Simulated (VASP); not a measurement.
**BaCuSe2: structure and properties in VASP**

Aim: relax BaCuSe2, then compute properties on the relaxed cell. The steps: rough relaxation of the start cell, relaxing cell and atoms (PBE + D3), density, ELF and potential (PBE + D3), band structure (PBE + D3), total and projected DOS (PBE + D3), volume scan with PBE + D3, fit for PBE + D3 and a single point (PBE + D3), changed input. The cell is invented: it takes the structure of a Materials Project entry for BaCuS2 (space group 119 there), with some of its atoms replaced by other elements, volume scaled by an estimate. It may not be a known or stable phase.

Main program and level: VASP 6.6.1; PBE with D3, no spin polarisation; plane waves and PAW (Ba_sv, Se, Cu); invented cell.

Most raw output is cut from this account.

### Step 1. Starting point

Before any relaxation, the start is as follows. The structure is tetragonal, space group I-4m2 (No. 119). The conventional cell has a = 4.093 Å, b = 4.093 Å, c = 11.284 Å, α = 90.00°, β = 90.00°, γ = 90.00°. Nearest to Ba lie 10 Se at 3.33 to 4.00 Å and 4 Cu at 3.49 Å. Nearest to Se lie 2 Cu at 2.36 Å and 5 Ba at 3.33 to 4.00 Å. Nearest to Cu lie 4 Se at 2.36 Å. It derives from BaCuS2. it takes the structure of a Materials Project entry for BaCuS2 (space group 119 there), with some of its atoms replaced by other elements, volume scaled by an estimate. Farther neighbours and most contacts between anions are not listed.

### Step 2. Rough relaxation of the start cell

The start is only an estimate, so a cheap relaxation brings it near a minimum before any careful run. PBE, the usual starting point, adds the gradient of the density. A dispersion term adds the long-range attraction that semilocal functionals lack. D3 makes the C6 coefficients depend on coordination; zero damping switches the term off at short range.

INCAR reads:

```
SYSTEM = BaCuSe2
PREC = Normal
ENCUT = 400
EDIFF = 1E-05
NELM = 60
ISMEAR = -1
SIGMA = 0.05
LREAL = .FALSE.
ALGO = Fast
GGA = PE
IVDW = 11
NBANDS = 22
LORBIT = 11
LWAVE = .FALSE.
LCHARG = .FALSE.
KPAR = 2
IBRION = 2
NSW = 40
ISIF = 3
EDIFFG = -0.04
```

POSCAR reads:

```
BaCuSe2
1.0
   -2.0463660000      2.0463660000      5.6419480000
    2.0463660000     -2.0463660000      5.6419480000
    2.0463660000      2.0463660000     -5.6419480000
Ba Se Cu
1 2 1
Direct
    0.0000000000      0.0000000000      0.0000000000
    0.6455160000      0.6455160000      0.0000000000
    0.3544840000      0.3544840000      0.0000000000
    0.7500000000      0.2500000000      0.5000000000
```

KPOINTS reads:

```
Automatic mesh
0
Gamma
6 6 6
0 0 0
```

The projector-augmented-wave data sets are Ba_sv, Se and Cu (PBE family, release 64).

Command:

```sh
> mpirun -np 2 vasp_std
```

Run time: 95 s. Hardware: 2 MPI ranks of AMD EPYC 7R43, shared host; peak memory 0.39 GiB.

This run has no spin polarisation, although Cu can carry a moment. Its electron count is odd, so without a moment it is a metal by construction. The k-mesh is coarse for a metal. LASPH is off, so gradient terms of the non-spherical density inside the spheres are left out; for open d or f shells this can shift gaps and moments. Harder data sets than Ba_sv exist (the GW ones), and pressures, volumes and forces can shift noticeably with them. This relaxation is a rough one on cheap settings, only to bring the start near its minimum. The run keeps the 8 symmetry operations of its start, so it cannot find a distortion of lower symmetry.

The steps of the relaxation:

```csv
step,energy less that of the first step (eV),largest force (eV/Å),pressure (GPa),volume (Å³)
1,0.0000,0.3209,3.68,94.51
2,-0.0580,0.0820,-1.12,102.13
3,-0.0646,0.1343,-0.08,100.13
4,-0.0661,0.0921,-0.23,100.03
5,-0.0672,0.0357,0.11,99.72
```

```csv
"conventional cell, symmetrised",before,after,change
a (Å),4.093,4.169,+1.9 %
b (Å),4.093,4.169,+1.9 %
c (Å),11.284,11.476,+1.7 %
volume (Å³/atom),23.63,24.93,+5.5 %
```

The atoms that moved most (Å, as changes of fractional coordinates times the final cell):

```csv
atom,dx,dy,dz,length
Se2,0.000,0.000,-0.037,0.037
Se3,0.000,0.000,0.037,0.037
```

Final coordinates:

```cif
data_structure
_symmetry_space_group_name_H-M 'P 1'
_symmetry_Int_Tables_number 1
_cell_length_a 6.4508
_cell_length_b 6.4508
_cell_length_c 6.4508
_cell_angle_alpha 142.295
_cell_angle_beta 142.295
_cell_angle_gamma 54.384
_cell_volume 99.72
loop_
_atom_site_label
_atom_site_type_symbol
_atom_site_fract_x
_atom_site_fract_y
_atom_site_fract_z
_atom_site_occupancy
Ba1 Ba 0.00000 0.00000 0.00000 1
Se2 Se 0.64230 0.64230 0.00000 1
Se3 Se 0.35770 0.35770 0.00000 1
Cu4 Cu 0.75000 0.25000 0.50000 1
```

This step gave:

```yaml
electrons: 33
bands: 22
irreducible_k_points: 30
symmetry_operations: 8
free_energy_toten: -17.59 eV
energy_at_zero_smearing: -17.57 eV
fermi_energy: 3.398 eV
pressure: 0.1075 GPa
metallic: yes
scf_cycles_over_all_ionic_steps: 57
```

It ends with a largest force of 0.036 eV/Å and a pressure of 0.11 GPa.

### Step 3. Relaxing cell and atoms (PBE + D3)

Properties are meant for the cell that this level of theory prefers, so cell and atoms are relaxed first (ISIF = 3) until forces and stress are small; EDIFFG sets the threshold.

INCAR reads:

```
SYSTEM = BaCuSe2
PREC = Accurate
ENCUT = 400
EDIFF = 1E-06
NELM = 100
ISMEAR = -1
SIGMA = 0.05
LREAL = .FALSE.
ALGO = Normal
GGA = PE
IVDW = 11
NBANDS = 22
LORBIT = 11
LWAVE = .FALSE.
LCHARG = .FALSE.
KPAR = 2
IBRION = 2
NSW = 60
ISIF = 3
EDIFFG = -0.01
```

POSCAR reads:

```
BaCuSe2
1.0
   -2.0844476799      2.0844476799      5.7378797049
    2.0844476799     -2.0844476799      5.7378797049
    2.0844476799      2.0844476799     -5.7378797049
Ba Se Cu
1 2 1
Direct
    0.0000000000      0.0000000000      0.0000000000
    0.6422989016      0.6422989016      0.0000000000
    0.3577010984      0.3577010984      0.0000000000
    0.7500000000      0.2500000000      0.5000000000
```

KPOINTS reads:

```
Automatic mesh
0
Gamma
8 8 8
0 0 0
```

Command:

```sh
> mpirun -np 2 vasp_std
```

Elapsed: 6.2 min, on 2 MPI ranks; peak memory 0.66 GiB; 12 min of CPU time.

Relaxation path:

```csv
step,energy less that of the first step (eV),largest force (eV/Å),pressure (GPa),volume (Å³)
1,0.0000,0.0270,0.03,99.72
2,-0.0002,0.0187,0.02,99.79
3,-0.0006,0.0065,-0.13,99.98
4,-0.0007,0.0148,-0.04,99.77
5,-0.0007,0.0194,0.02,99.65
6,-0.0007,0.0181,0.00,99.68
7,-0.0007,0.0130,0.03,99.67
8,-0.0008,0.0007,0.06,99.63
```

```csv
"conventional cell, symmetrised",before,after,change
a (Å),4.169,4.185,+0.4 %
b (Å),4.169,4.185,+0.4 %
c (Å),11.476,11.379,-0.8 %
volume (Å³/atom),24.93,24.91,-0.1 %
```

Final coordinates:

```xyz
4
Lattice="-2.0923 2.0923 5.6896 2.0923 -2.0923 5.6896 2.0923 2.0923 -5.6896" Properties=species:S:1:pos:R:3 pbc="T T T"
Ba    0.0000    0.0000    0.0000
Se    0.0000    0.0000    7.3124
Se    0.0000    0.0000    4.0669
Cu    0.0000    2.0923    2.8448
```

This step gave:

```yaml
irreducible_k_points: 59
free_energy_toten: -17.60 eV
energy_at_zero_smearing: -17.58 eV
fermi_energy: 3.429 eV
pressure: 0.05718 GPa
scf_cycles_over_all_ionic_steps: 56
```

It ends with a largest force of 0.001 eV/Å and a pressure of 0.06 GPa.

### Step 4. Density, ELF and potential (PBE + D3)

The relaxed cell gets a fresh self-consistent run, on a basis set for its own volume, to fix the density and to check the remaining stress.

INCAR: that of step 3 with these lines changed.

```diff
@@ -14,7 +14,5 @@
 LWAVE = .FALSE.
-LCHARG = .FALSE.
-KPAR = 2
-IBRION = 2
-NSW = 60
-ISIF = 3
-EDIFFG = -0.01
+LCHARG = .TRUE.
+ISIF = 2
+LELF = .TRUE.
+LVHAR = .TRUE.
```

POSCAR reads:

```
BaCuSe2
1.0
   -2.0923426358      2.0923426358      5.6896393880
    2.0923426358     -2.0923426358      5.6896393880
    2.0923426358      2.0923426358     -5.6896393880
Ba Se Cu
1 2 1
Direct
    0.0000000000      0.0000000000      0.0000000000
    0.6426053901      0.6426053901      0.0000000000
    0.3573946099      0.3573946099      0.0000000000
    0.7500000000      0.2500000000      0.5000000000
```

KPOINTS is that of step 3.

Command:

```sh
> mpirun -np 2 vasp_std
```

Elapsed: 1.7 min, on 2 MPI ranks; peak memory 0.4 GiB.

Numbers from this step:

```yaml
scf_cycles: 15
pressure: 0.02885 GPa
```

Valence electrons inside each PAW sphere by angular momentum. Sphere charges, by row:

```csv
atom,s (e),p (e),d (e),tot (e)
Ba1,2.008,5.606,0.307,7.921
Se2,1.452,2.356,0.03,3.838
Se3,1.452,2.356,0.03,3.838
Cu4,0.398,0.366,9.187,9.951
```

ELF in the ac plane of the conventional cell at fractional y = 0.000, with atoms of Ba and Se and Cu within 0.2 Å of it. It is the smooth field of the valence electrons, not physical close to the nuclei.

Ten even steps from '0' (0.01) to '9' (0.89), each cell a mean:
```
78995100027998
99852000003799
65310111110245
00011221211000
11122111122211
65421000012356
88742100013688
78974211125897
57986321247986
88986311247898
87753100024678
33221000001233
55442100013455
89986310257898
78998510379998
58998510379996
88986300147898
87752000013678
43210000000134
00000000000000
11000000000011
87520000001467
99973000015899
58996100038997
```
Columns run along a (4.2 Å), rows up along c (11.4 Å), edges of the conventional cell, whose origin can differ from the input's. Atoms in or near the plane, at fractional coordinates: Ba at (0.00, 0.00), Se at (0.00, 0.64), Se at (0.00, 0.36), Cu at (0.50, 0.75).

Electrostatic potential energy in the ac plane of the conventional cell at fractional y = 0.000, with atoms of Ba and Se and Cu within 0.2 Å of it. With pseudopotentials it is smooth inside the atoms' cores, unlike the true potential.

Ten even steps from '0' (-47 eV) to '9' (5 eV), each cell a mean:
```
34567899987653
56778999988766
78889999999887
99999988899999
99998533478999
99986200037999
56886300147876
10378755688610
51168999998402
01489999998720
67899999999987
99999999999999
99999999999999
45899999999874
10379999998611
40179999998402
12589999999731
78999999999988
99999999999999
99999999999999
88999999999998
77789999998877
55678999987765
23567899987643
```
Columns run along a (4.2 Å; values clipped at the 3rd and 97th percentile), rows up along c (11.4 Å), edges of the conventional cell, whose origin can differ from the input's. Atoms in or near the plane, at fractional coordinates: Ba at (0.00, 0.00), Se at (0.00, 0.64), Se at (0.00, 0.36), Cu at (0.50, 0.75).

Valence density in the ac plane of the conventional cell at fractional y = 0.000, with atoms of Ba and Se and Cu within 0.2 Å of it. It is the smooth field of the valence electrons, not physical close to the nuclei.

Ten steps, logarithmic in the rise over the least value, from '_' (0 e/Å³) to '@' (14 e/Å³), each cell a mean:
```
==++++==::..........--==++==
====--::............::--====
::::::..................::::
..........::::::::..........
........::==****++--::......
::::::::==##@@@@%%++--::::::
----------**%%@@%%++--------
--====------======------==--
__--==--::::::::::::--====::
--==----::..........::--====
----::::..............::----
::........................::
::::::..................::::
------::............::::----
--====--::..........::--==--
__--==--::..........::====::
--==--::......__....::----==
--::::......______....::::--
..........__________........
........____......____......
............................
----::................::::--
++++==--::..........::--==++
--==++==::..........--==++==
```
Columns run along a (4.2 Å), rows up along c (11.4 Å), edges of the conventional cell, whose origin can differ from the input's. Atoms in or near the plane, at fractional coordinates: Ba at (0.00, 0.00), Se at (0.00, 0.64), Se at (0.00, 0.36), Cu at (0.50, 0.75).

In this run the pressure is 0.03 GPa, small enough to go on.

### Step 5. Band structure (PBE + D3)

The mesh alone shows little of the dispersion and can miss band extrema, so KPOINTS_OPT adds a path through the symmetry points after the self-consistent cycle.

INCAR reads:

```
SYSTEM = BaCuSe2
PREC = Accurate
ENCUT = 400
EDIFF = 1E-06
NELM = 100
ISMEAR = -1
SIGMA = 0.05
LREAL = .FALSE.
ALGO = Normal
GGA = PE
IVDW = 11
NBANDS = 30
LORBIT = 11
LWAVE = .FALSE.
LCHARG = .FALSE.
KPAR = 2
```

POSCAR is that of step 4.

KPOINTS is that of step 4.

KPOINTS_OPT reads:

```
Line mode
16
Line-mode
Reciprocal
  0.00000000   0.00000000   0.00000000 GAMMA
  0.00000000   0.00000000   0.50000000 X

  0.00000000   0.00000000   0.50000000 X
 -0.06761859   0.06761859   0.50000000 Y

 -0.06761859   0.06761859   0.50000000 Y
 -0.28380930   0.28380930   0.28380930 S

 -0.28380930   0.28380930   0.28380930 S
  0.00000000   0.00000000   0.00000000 GAMMA

  0.00000000   0.00000000   0.00000000 GAMMA
  0.50000000   0.50000000  -0.50000000 Z

  0.50000000   0.50000000  -0.50000000 Z
  0.28380930   0.71619070  -0.28380930 S1

  0.28380930   0.71619070  -0.28380930 S1
  0.00000000   0.50000000   0.00000000 N

  0.00000000   0.50000000   0.00000000 N
  0.25000000   0.25000000   0.25000000 P

  0.25000000   0.25000000   0.25000000 P
  0.50000000   0.50000000  -0.06761859 Y1

  0.50000000   0.50000000  -0.06761859 Y1
  0.50000000   0.50000000  -0.50000000 Z

  0.00000000   0.00000000   0.50000000 X
  0.25000000   0.25000000   0.25000000 P
```

Command:

```sh
> mpirun -np 2 vasp_std
```

Run time: 5.3 min. Hardware: 2 MPI ranks; peak memory 0.73 GiB; 10 min of CPU time.

Spin-orbit coupling is off here; with elements this heavy it splits and shifts levels by tenths of an eV or more.

Numbers from this step:

- SCF cycles: 17
- bands: 30
- pressure: 0.03596 GPa

Electronic bands along the path, in eV, zero at the Fermi level; # counts the bands kept:

```csv
point,#8,#9,#10,#11,#12,#13,#14,#15
Γ,-1.89,-0.02,-0.02,1.00,1.23,2.37,4.75,5.10
0.53 of the way,-1.89,-1.15,-0.97,0.53,3.22,3.68,4.12,4.91
X,-1.91,-1.38,-1.35,-0.92,3.35,5.00,6.01,6.29
0.47 of the way,-1.90,-1.38,-1.38,-0.91,3.38,5.00,5.96,6.24
Y,-1.84,-1.45,-1.38,-0.90,3.49,4.98,5.83,6.07
0.47 of the way,-1.68,-1.41,-1.08,-0.42,3.14,4.25,4.48,5.12
S,-1.25,-1.24,-0.23,0.14,2.30,2.61,4.00,4.69
0.47 of the way,-1.40,-1.18,-0.64,0.59,2.50,3.73,4.50,5.10
Γ,-1.89,-0.02,-0.02,1.00,1.23,2.37,4.75,5.10
0.47 of the way,-1.82,0.03,0.03,0.16,1.16,3.20,3.71,5.11
Z,-1.59,-1.03,0.09,0.09,1.26,2.22,4.83,4.98
0.47 of the way,-1.56,-0.81,-0.09,0.08,1.92,3.06,3.16,4.34
S1,-1.25,-1.24,-0.23,0.14,2.30,2.61,4.00,4.69
0.47 of the way,-1.19,-1.18,-0.35,0.03,2.29,2.94,3.98,4.92
N,-1.13,-1.06,-0.43,-0.14,2.26,3.33,3.94,5.13
0.53 of the way,-1.76,-1.43,-1.17,-0.41,3.82,4.26,4.59,5.18
P,-1.79,-1.52,-1.31,-1.11,4.26,4.91,4.99,5.94
0.47 of the way,-1.84,-1.48,-1.35,-0.98,3.74,4.98,5.56,5.98
Y1,-1.84,-1.45,-1.38,-0.90,3.49,4.98,5.83,6.07
0.53 of the way,-1.44,-1.03,-0.77,-0.06,2.82,2.84,3.89,4.68
Z,-1.59,-1.03,0.09,0.09,1.26,2.22,4.83,4.98
jump to X,-1.91,-1.38,-1.35,-0.92,3.35,5.00,6.01,6.29
0.47 of the way,-1.87,-1.44,-1.32,-1.00,3.64,4.99,5.71,5.97
P,-1.79,-1.52,-1.31,-1.11,4.26,4.91,4.99,5.94
```

Of the projections kept (Ba, Se, Cu), the largest for each band there; the rest of the weight can lie on other orbitals:

```csv
point,#8,#9,#10,#11,#12,#13,#14,#15
Γ,Se 0.59,Se 0.58,Se 0.58,Se 0.57,Ba 0.59,Cu 0.42,Cu 0.35,Ba 0.93
X,Cu 0.62,Cu 0.75,Se 0.64,Se 0.88,Ba 0.61,Ba 0.40,Ba 0.69,Ba 0.65
Y,Cu 0.64,Se 0.61,Cu 0.72,Se 0.80,Ba 0.62,Ba 0.42,Ba 0.75,Ba 0.76
S,Cu 0.56,Cu 0.49,Se 0.61,Se 0.65,Ba 0.53,Ba 0.60,Ba 0.76,Ba 0.55
Γ,Se 0.59,Se 0.58,Se 0.58,Se 0.57,Ba 0.59,Cu 0.42,Cu 0.35,Ba 0.93
Z,Cu 0.61,Cu 0.67,Se 0.52,Se 0.52,Ba 0.67,Ba 0.52,Ba 0.55,Se 0.42
```

There is no gap at this level.

### Step 6. Total and projected DOS (PBE + D3)

Here the states are counted by energy and projected on the atoms. The mesh is finer than in the run before.

INCAR: that of step 5 with these lines changed.

```diff
@@ -5,3 +5,3 @@
 NELM = 100
-ISMEAR = -1
+ISMEAR = -5
 SIGMA = 0.05
@@ -16 +16,2 @@
 KPAR = 2
+NEDOS = 2001
```

POSCAR is that of step 5.

KPOINTS reads:

```
Automatic mesh
0
Gamma
11 11 11
0 0 0
```

Command:

```sh
> mpirun -np 2 vasp_std
```

Wall time 7.3 min (2 MPI ranks); peak memory 0.86 GiB.

With tetrahedra the forces and stress of a metal are not exact derivatives of the energy.

This step gave:

- irreducible k-points: 126
- free energy (TOTEN): -17.58 eV
- Fermi energy: 3.411 eV
- pressure: 0.007492 GPa
- DOS at the Fermi level: 2.807 states/eV/cell

The density of states has structure finer than the step of the table below, so its rows give means over 0.5 eV, whole bins alone (the curve runs from -12.0 to 5.62 eV). Peaks (eV: height): total -11.88: 13.5, -3.67: 25.2, -3.52: 20.6, -2.72: 15.3; Cu d -3.67: 9.22, -3.52: 9.40, -2.72: 11.1, -2.46: 10.6; Se p -3.67: 6.73, -3.52: 5.03, -3.20: 1.94, -1.11: 1.54; Ba d -3.67: 0.358, 3.57: 0.945, 5.01: 1.63, 5.38: 2.34; Ba p -11.84: 3.13, -11.55: 2.76.

States under -12.0 eV and over 5.6 eV are left out. Density of states against energy, zero at the Fermi level; means over each step; values in states/eV/cell:

```csv
energy (eV),total,Cu d,Se p,Ba d,Ba p,Se s
-11.5,3.20,0.0259,0.00521,0.00291,1.22,1.44
-11.0,0,0,0,0,0,0
-10.5,0,0,0,0,0,0
-10.0,0,0,0,0,0,0
-9.5,0,0,0,0,0,0
-9.0,0,0,0,0,0,0
-8.5,0,0,0,0,0,0
-8.0,0,0,0,0,0,0
-7.5,0,0,0,0,0,0
-7.0,0,0,0,0,0,0
-6.5,0,0,0,0,0,0
-6.0,0,0,0,0,0,0
-5.5,0,0,0,0,0,0
-5.0,0.708,0.0210,0.211,0.0132,0.0123,0.00344
-4.5,2.58,0.179,0.785,0.0299,0.0400,0.0294
-4.0,1.05,0.254,0.301,0.00933,0.00951,0.00735
-3.5,8.71,3.53,2.23,0.0899,0.0834,0.00568
-3.0,3.97,2.01,0.730,0.0281,0.0447,0.0169
-2.5,8.69,6.54,0.671,0.0464,0.0317,0.0291
-2.0,4.26,2.32,0.673,0.0545,0.0310,0.0346
-1.5,4.40,1.65,1.09,0.105,0.0522,0.0195
-1.0,4.02,1.24,1.20,0.111,0.0502,0.0265
-0.5,3.08,0.728,1.11,0.0808,0.0197,0.0220
0.0,2.57,0.570,1.01,0.0592,0.0109,0.0113
0.5,0.799,0.161,0.349,0.0171,0.00254,0.00594
1.0,0.146,0.0315,0.0638,0.00365,9.2e-4,0.00111
1.5,0.239,0.0109,0.0114,0.0749,4.1e-4,8.1e-4
2.0,0.384,0.0156,0.0230,0.120,0.00166,0.00285
2.5,1.35,0.0428,0.0802,0.375,0.0106,0.0443
3.0,1.79,0.0499,0.103,0.502,0.0112,0.0643
3.5,2.68,0.0662,0.167,0.777,0.0181,0.107
4.0,2.48,0.0602,0.150,0.806,0.0161,0.0633
4.5,3.50,0.0701,0.199,1.05,0.0299,0.0754
5.0,4.07,0.0730,0.283,1.41,0.0351,0.0825
```

The finer mesh and the other smearing move the Fermi level by -0.02 eV from the 8×8×8 run, a small shift, which tests the Fermi level alone. Of the states within 0.3 eV of the Fermi level, the largest shares in the PAW spheres are Se p 39 % and Cu d 22 %. The rest lies in smaller channels or between the spheres.

### Step 7. Volume scan with PBE + D3

An equation of state needs energies on both sides of the minimum, all on one mesh and cutoff.

INCAR reads:

```
SYSTEM = BaCuSe2
PREC = Accurate
ENCUT = 400
EDIFF = 1E-06
NELM = 100
ISMEAR = -1
SIGMA = 0.05
LREAL = .FALSE.
ALGO = Normal
GGA = PE
IVDW = 11
NBANDS = 22
LORBIT = 11
LWAVE = .FALSE.
LCHARG = .FALSE.
KPAR = 2
ISIF = 2
```

POSCAR reads:

```
BaCuSe2
1.0
   -2.0496297807      2.0496297807      5.5734917081
    2.0496297807     -2.0496297807      5.5734917081
    2.0496297807      2.0496297807     -5.5734917081
Ba Se Cu
1 2 1
Direct
    0.0000000000      0.0000000000      0.0000000000
    0.6426053901      0.6426053901      0.0000000000
    0.3573946099      0.3573946099      0.0000000000
    0.7500000000      0.2500000000      0.5000000000
```

KPOINTS reads:

```
Automatic mesh
0
Gamma
8 8 8
0 0 0
```

Command:

```sh
> mpirun -np 2 vasp_std
```

Run time: 2.4 min. Hardware: 2 MPI ranks; peak memory 0.58 GiB; 4.7 min of CPU time.

The scan keeps the cell's shape and the fractional positions fixed.

Numbers from this step:

| Quantity | Value |
| --- | --- |
| SCF cycles | 16 |
| bands | 22 |
| irreducible k-points | 59 |
| free energy (TOTEN) | -17.52 eV |
| energy at zero smearing | -17.51 eV |
| Fermi energy | 3.943 eV |
| pressure | 4.031 GPa |

Force by atom:

```csv
atom,x (eV/Å),y (eV/Å),z (eV/Å),size
Ba1,0.0000,0.0000,0.0000,0.0000
Se2,0.0000,0.0000,-0.0690,0.0690
Se3,0.0000,0.0000,0.0690,0.0690
Cu4,0.0000,0.0000,0.0000,0.0000
```

The pressure here is 4.03 GPa.

### Step 8. Volume scan with PBE + D3 (run 2)

INCAR is that of step 7.

POSCAR reads:

```
BaCuSe2
1.0
   -2.0640642688      2.0640642688      5.6127429429
    2.0640642688     -2.0640642688      5.6127429429
    2.0640642688      2.0640642688     -5.6127429429
Ba Se Cu
1 2 1
Direct
    0.0000000000      0.0000000000      0.0000000000
    0.6426053901      0.6426053901      0.0000000000
    0.3573946099      0.3573946099      0.0000000000
    0.7500000000      0.2500000000      0.5000000000
```

KPOINTS is that of step 7.

Command:

```sh
> mpirun -np 2 vasp_std
```

The job ended after 2 min (2 MPI ranks; peak memory 0.56 GiB; 3.9 min of CPU time).

Numbers from this step:

```
SCF cycles              : 15
free energy (TOTEN)     : -17.56 eV
energy at zero smearing : -17.55 eV
Fermi energy            : 3.764 eV
pressure                : 2.553 GPa
```

The pressure falls from 4.03 to 2.55 GPa.

The run ends at a pressure of 2.55 GPa, with forces up to 0.044 eV/Å.

### Step 9. Volume scan with PBE + D3 (run 3)

INCAR is that of step 8.

POSCAR reads:

```
BaCuSe2
1.0
   -2.0782996447      2.0782996447      5.6514527382
    2.0782996447     -2.0782996447      5.6514527382
    2.0782996447      2.0782996447     -5.6514527382
Ba Se Cu
1 2 1
Direct
    0.0000000000      0.0000000000      0.0000000000
    0.6426053901      0.6426053901      0.0000000000
    0.3573946099      0.3573946099      0.0000000000
    0.7500000000      0.2500000000      0.5000000000
```

KPOINTS is that of step 8.

Command:

```sh
> mpirun -np 2 vasp_std
```

Wall time 1.8 min (2 MPI ranks); peak memory 0.57 GiB.

The pressure falls from 2.55 to 1.22 GPa.

The run ends at a pressure of 1.22 GPa, with forces up to 0.020 eV/Å.

[end of part 1 of 2]

[Lines on the potential files, build, host, timing and source positions are cut from VASP's logs without a mark.]

[Logs are printed without paths, hosts, clocks, repeated set-up lines and the standing remarks that a program may print on its own settings, such as how far it seeks lower states.]

[Hosts, paths, dates, database ids (printed as entryN), source tags and the programs' standing remarks are cut or masked in the printed files.]

[A measured line is paired with the nearest computed mode of its activity, which favours agreement.]

[In band tables of VASP the shares of atoms and orbitals are scaled to a sum of 1 inside the atoms' spheres.]
